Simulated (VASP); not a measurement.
# ZnBr2 (C2/m) in VASP: single point with PBEsol

Aim: the single point of ZnBr2 with PBEsol.

Program: VASP 6.6.1. These are calculated values, not measurements. Logs are shortened: lines on timing, memory, paths and dates and some standing lists are left out, and cuts for length are marked.

### Step 1. The cell of the first run

The typed cell holds 3 atoms: a = 3.716 Å, b = 3.716 Å, c = 6.874 Å, α = 105.65°, β = 105.65°, γ = 60.00°.

### Step 2. Single point, PBEsol

INCAR

```
ALGO     = Normal         # electronic algorithm
EDIFF    = 1E-6           # SCF threshold, eV
ENCUT    = 520            # plane-wave cutoff, eV
GGA      = PS             # functional
ISIF     = 2              # what is computed and relaxed
ISMEAR   = 0              # smearing method
LASPH    = True           # aspherical terms in the spheres
LCHARG   = False          # write CHGCAR
LREAL    = False          # projectors in reciprocal space
LWAVE    = False          # write WAVECAR
NBANDS   = 20             # bands
NELM     = 80             # most SCF steps
PREC     = Accurate       # precision mode
SIGMA    = 0.01           # smearing width, eV
```

KPOINTS

```
k-points
0
Gamma
  8 8 4
```

POSCAR

```
ZnBr2
1.0
    3.2112317813     -1.8576854530     -0.2068626565
    3.2112317813      1.8576854530     -0.2068626565
   -1.7161546028      0.0000000000      6.6561163574
Zn Br
1 2
Direct
    0.0000000000      0.0000000000      0.0000000000
    0.2586139765      0.2586139765      0.7752239056
    0.7413860235      0.7413860235      0.2247760944
```

Potentials or basis: VASP PAW PBE potentials, release 64 (Zn, Br).

The run is started by

```
> cat potpaw_PBE.64/Zn/POTCAR potpaw_PBE.64/Br/POTCAR > POTCAR
> mpirun -np 1 vasp_std > vasp.out
```

OUTCAR:

```text
EDIFF = 1E-6
   ENCUT = 520
   GGA = PS
   ISIF = 2
   ISMEAR = 0
   LASPH = True
   LREAL = False
   NELM = 80
   PREC = Accurate

 ion  position               nearest neighbor table
   1  0.000  0.000  0.000-   3 2.60   3 2.60   2 2.60   2 2.60   2 2.60   3 2.60
   2  0.259  0.259  0.775-   1 2.60   1 2.60   1 2.60
   3  0.741  0.741  0.225-   1 2.60   1 2.60   1 2.60

  LATTYP: Found a base centered monoclinic cell.
 ALAT       =     6.4357755436
 B/A-ratio  =     0.5772996402
 C/A-ratio  =     1.0680602459
 COS(beta)  =    -0.3113992355

  Lattice vectors:

 A1 = (   3.2112317813,  -1.8576854530,  -0.2068626565)
 A2 = (   3.2112317813,   1.8576854530,  -0.2068626565)
 A3 = (  -1.7161546028,   0.0000000000,   6.6561163574)

Analysis of symmetry for initial positions (statically):
=====================================================================
 Subroutine PRICEL returns:
 Original cell was already a primitive cell.

 Routine SETGRP: Setting up the symmetry group for a
 base centered monoclinic supercell.

 Subroutine GETGRP returns: Found  4 space group operations
 (whereof  4 operations were pure point group operations)
 out of a pool of  4 trial point group operations.

The static configuration has the point symmetry C_2h.

Analysis of symmetry for dynamics (positions and initial velocities):
=====================================================================
 Subroutine PRICEL returns:
 Original cell was already a primitive cell.

 Routine SETGRP: Setting up the symmetry group for a
 base centered monoclinic supercell.

 Subroutine GETGRP returns: Found  4 space group operations
 (whereof  4 operations were pure point group operations)
 out of a pool of  4 trial point group operations.

The dynamic configuration has the point symmetry C_2h.

 Subroutine INISYM returns: Found  4 space group operations
 (whereof  4 operations are pure point group operations),
 and found     1 'primitive' translations

----------------------------------------------------------------------------------------

                                     Primitive cell

  volume of cell :      78.0946

  direct lattice vectors                    reciprocal lattice vectors
     3.211231781 -1.857685453 -0.206862656     0.158333263 -0.269152132  0.040823259
     3.211231781  1.857685453 -0.206862656     0.158333263  0.269152132  0.040823259
    -1.716154603  0.000000000  6.656116357     0.009841547  0.000000000  0.152775216

  length of vectors
     3.715615286  3.715615286  6.873796010     0.314926707  0.314926707  0.153091877

  position of ions in fractional coordinates (direct lattice)
     0.000000000  0.000000000  0.000000000
     0.258613977  0.258613977  0.775223906
     0.741386023  0.741386023  0.224776094

  ion indices of the primitive-cell ions
   primitive index   ion index
                 1           1
                 2           2
                 3           3

----------------------------------------------------------------------------------------

 KPOINTS: k-points

Automatic generation of k-mesh.
 Grid dimensions read from file:
 generate k-points for:    8    8    4

 Generating k-lattice:

  Cartesian coordinates                     Fractional coordinates (reciprocal lattice)
     0.019791658 -0.033644016  0.005102907     0.125000000  0.000000000  0.000000000
     0.019791658  0.033644016  0.005102907     0.000000000  0.125000000  0.000000000
     0.002460387  0.000000000  0.038193804    -0.000000000 -0.000000000  0.250000000

  Length of vectors
     0.039365838  0.039365838  0.038272969

  Shift w.r.t. Gamma in fractional coordinates (k-lattice)
     0.000000000  0.000000000  0.000000000

 Subroutine IBZKPT returns following result:
 ===========================================

 Found     78 irreducible k-points:

 Following reciprocal coordinates:
            Coordinates               Weight
  0.000000  0.000000  0.000000      1.000000
  0.125000  0.000000  0.000000      4.000000
  0.250000  0.000000  0.000000      4.000000
  0.375000  0.000000  0.000000      4.000000
  0.500000  0.000000  0.000000      2.000000
  0.125000  0.125000  0.000000      2.000000
[... 16 lines left out ...]
  0.125000  0.000000  0.250000      4.000000
  0.250000 -0.000000  0.250000      4.000000
 [... further k-points ...]
   k-points           NKPTS =     78   k-points in BZ     NKDIM =     78   number of bands    NBANDS=     20
   number of dos      NEDOS =    301   number of ions     NIONS =      3
   total plane-waves  NPLWV =  42336
   dimension x,y,z NGX =    28 NGY =   28 NGZ =   54
   dimension x,y,z NGXF=    56 NGYF=   56 NGZF=  108
   ions per type =               1   2
   NGX,Y,Z   is equivalent  to a cutoff of  12.53, 12.53, 13.06 a.u.
   NGXF,Y,Z  is equivalent  to a cutoff of  25.06, 25.06, 26.12 a.u.
 SYSTEM =  unknown system
   PREC   = accura    normal or accurate (medium, high low for compatibility)
   ISTART =      0    job   : 0-new  1-cont  2-samecut
   ICHARG =      2    charge: 1-file 2-atom 10-const
   ISPIN  =      1    spin polarized calculation?
   LNONCOLLINEAR =      F non collinear calculations
   LSORBIT =      F    spin-orbit coupling
   LASPH  =      T    aspherical Exc in radial PAW
   ENCUT  =  520.0 eV  38.22 Ry    6.18 a.u.   6.91  6.91 12.78*2*pi/ulx,y,z
   NELM   =     80;   NELMIN=  2; NELMDL= -5     # of ELM steps
   EDIFF  = 0.1E-05   stopping-criterion for ELM
   LREAL  =      F    real-space projection
   EDIFFG = 0.1E-04   stopping-criterion for IOM
   NSW    =      0    number of steps for IOM
   IBRION =     -1    ionic relax: 0-MD 1-quasi-New 2-CG
   NFREE  =      0    steps in history (QN), initial steepest desc. (CG)
   ISIF   =      2    stress and relaxation
   ISYM   =      2    0-nonsym 1-usesym 2-fastsym
   POTIM  = 0.5000    time-step for ionic-motion
   TEBEG  =    0.0;   TEEND  =   0.0 temperature during run
   PSTRESS=    0.0 pullay stress
   NELECT =      26.0000    total number of electrons
   NUPDOWN=      -1.0000    fix difference up-down
   EMIN   =  10.00;   EMAX   =-10.00  energy-range for DOS
   EFERMI =   0.00;   METHOD = LEGACY
   ISMEAR =     0;   SIGMA  =   0.01  broadening in eV -4-tet -1-fermi 0-gaus
   EFERMI_NEDOS =   21; number of points for ismear=-14 and -15
   IALGO  =     38    algorithm
   IMIX   =      4    mixing-type and parameters
     AMIX     =   0.40;   BMIX     =  1.00
     AMIX_MAG =   1.60;   BMIX_MAG =  1.00
  volume/ion in A,a.u.               =      26.03       175.67
  Fermi-wavevector in a.u.,A,eV,Ry     =   1.134642  2.144163 17.516320  1.287413
  Thomas-Fermi vector in A             =   2.271346
   LORBIT       =      0    0 simple, 1 ext, 2 COOP (PROOUT), +10 PAW based schemes
   GGA     = PS    functional components
   LHFCALC =     F    Hartree Fock is set to
   AEXX    =    0.0000 exact exchange contribution
   IVDW    =     0    specifies the selected vdW correction
   LEPSILON=     F    determine dielectric tensor
   LRPA    =     F    only Hartree local field effects (RPA)
 non-spin polarized calculation
 Gauss-broadening in eV      SIGMA  =   0.01
  energy-cutoff  :      520.00
  volume of cell :       78.09
 maximum number of plane-waves:      2119
   NGX = 13   NGY = 13   NGZ = 25

 number of electron      25.9999984 magnetization

 Free energy of the ion-electron system (eV)
  ---------------------------------------------------
  ext. energy  EPLUGINS =         0.00000000
  ---------------------------------------------------
  free energy    TOTEN  =        -7.71723316 eV

  energy without entropy =       -7.71723316  energy(sigma->0) =       -7.71723316

 E-fermi :   0.1071     XC(G=0):  -8.9272

 val. band max:        0.0609183053   @ k =   0.1250   0.1250   0.2500
 cond. band min:       3.2567217562   @ k =   0.5000   0.5000   0.0000
 fundamental gap:      3.1958034510
 Fermi energy:         0.1071171983

 k-point     1 :       0.0000    0.0000    0.0000
  band No.  band energies     occupation
      1     -14.3831      2.00000
      2     -13.5844      2.00000
      3      -5.5393      2.00000
      4      -5.5340      2.00000
      5      -5.5338      2.00000
      6      -5.2222      2.00000
[... 12 lines left out ...]
     19      10.9804      0.00000
     20      10.9891      0.00000

 k-point     2 :       0.1250    0.0000    0.0000
  band No.  band energies     occupation
      1     -14.2843      2.00000
      2     -13.5438      2.00000
      3      -5.5305      2.00000
      4      -5.5152      2.00000
      5      -5.4782      2.00000
      6      -5.2375      2.00000
[... 12 lines left out ...]
     19      10.2144      0.00000
     20      11.0969      0.00000

 k-point     3 :       0.2500    0.0000    0.0000
  band No.  band energies     occupation
      1     -14.0227      2.00000
      2     -13.4504      2.00000
      3      -5.5068      2.00000
      4      -5.4832      2.00000
      5      -5.3436      2.00000
      6      -5.2936      2.00000
[... 12 lines left out ...]
     19       9.7319      0.00000
     20      10.7393      0.00000

 k-point     4 :       0.3750    0.0000    0.0000
  band No.  band energies     occupation
      1     -13.7029      2.00000
      2     -13.3836      2.00000
      3      -5.5057      2.00000
      4      -5.4755      2.00000
      5      -5.3776      2.00000
      6      -5.2122      2.00000
[... 429 lines left out ...]
 k-point    23 :       0.1250    0.0000    0.2500
  band No.  band energies     occupation
      1     -14.2455      2.00000
      2     -13.5960      2.00000
      3      -5.5372      2.00000
      4      -5.5145      2.00000
      5      -5.4440      2.00000
      6      -5.2377      2.00000
[... 12 lines left out ...]
     19      10.1430      0.00000
     20      10.7372      0.00000

 k-point    24 :       0.2500   -0.0000    0.2500
  band No.  band energies     occupation
      1     -13.9842      2.00000
      2     -13.4979      2.00000
      3      -5.5229      2.00000
      4      -5.4822      2.00000
      5      -5.3311      2.00000
      6      -5.2934      2.00000
[... 12 lines left out ...]
     19       9.1197      0.00000
     20      10.3094      0.00000

 [... further k-points ...]

------------------------ aborting loop because EDIFF is reached ----------------------------------------

  FORCE on cell =-STRESS in cart. coord.  units (eV):
  Direction    XX          YY          ZZ          XY          YZ          ZX
  --------------------------------------------------------------------------------------
  -------------------------------------------------------------------------------------
  Total        0.1169903      0.1173599      0.1111495      0.0000000      0.0000000      0.0001453
  in kB        2.4001572      2.4077399      2.2803274      0.0000000      0.0000000      0.0029814
  external PRESSURE =       2.3627415 kB  Pullay stress =       0.0000000 kB

 VOLUME and BASIS-vectors are now :
 -----------------------------------------------------------------------------
  energy-cutoff  :      520.00
  volume of cell :       78.09
      direct lattice vectors                 reciprocal lattice vectors
     3.211231781 -1.857685453 -0.206862656     0.158333263 -0.269152132  0.040823259
     3.211231781  1.857685453 -0.206862656     0.158333263  0.269152132  0.040823259
    -1.716154603  0.000000000  6.656116357     0.009841547  0.000000000  0.152775216

 POSITION                                       TOTAL-FORCE (eV/Angst)
 -----------------------------------------------------------------------------------
      0.00000      0.00000      0.00000         0.000000      0.000000     -0.000000
      0.33053      0.00000      5.05299        -0.001721      0.000000     -0.020125
      4.37577      0.00000      1.18941         0.001721      0.000000      0.020125
 -----------------------------------------------------------------------------------
    total drift:                               -0.000000     -0.000000      0.000000

  FREE ENERGIE OF THE ION-ELECTRON SYSTEM (eV)
  ---------------------------------------------------
  free  energy   TOTEN  =        -7.7172331552 eV

  energy  without entropy=       -7.7172331552  energy(sigma->0) =       -7.71723316
```

Run time: 41 s. Hardware: 1 thread of Intel Xeon 6975P-C (Granite Rapids), shared host; peak memory 0.26 GiB.

Results:

| Item | Value |
| --- | --- |
| Free energy | -7.7172 eV |
| Pressure | 0.2 GPa |
| Largest force | 0.020 eV/Å |
| Band gap on the k mesh | 3.20 eV (least direct gap 3.29 eV) |

Forces in eV/Å, atoms in the order of the input:
```
Zn   0.000  0.000  0.000
Br  -0.002  0.000 -0.020
Br   0.002  0.000  0.020
```

Levels at points of the mesh, in eV from the valence-band top:
```
           k point  band 9  band 10  band 11  band 12  band 13  band 14  band 15  band 16  band 17  band 18
(0.00, 0.00, 0.00)   -0.44    -0.33    -0.33    -0.08    -0.08     3.21     5.39     7.83     7.83     9.14
(0.50, 0.00, 0.00)   -3.56    -1.91    -1.65    -0.80    -0.31     3.68     6.41     8.10     8.21     8.96
(0.50, 0.50, 0.00)   -3.71    -1.72    -1.72    -0.28    -0.19     3.20     5.86     7.27     8.21     8.50
(0.00, 0.00, 0.50)   -1.48    -0.38    -0.38    -0.03    -0.03     4.25     5.39     7.92     7.92     8.80
(0.50, 0.00, 0.50)   -3.71    -1.72    -1.72    -0.28    -0.19     3.20     5.86     7.27     8.21     8.49
(0.50, 0.50, 0.50)   -3.56    -1.91    -1.65    -0.80    -0.31     3.68     6.41     8.09     8.21     8.96
```

Caveat: the PAW data sets were made with another functional, which shifts forces and pressure a little; this functional lacks dispersion, which binds the layers, so the pressure and a relaxed spacing across them are unreliable. A k mesh can miss the band edges.
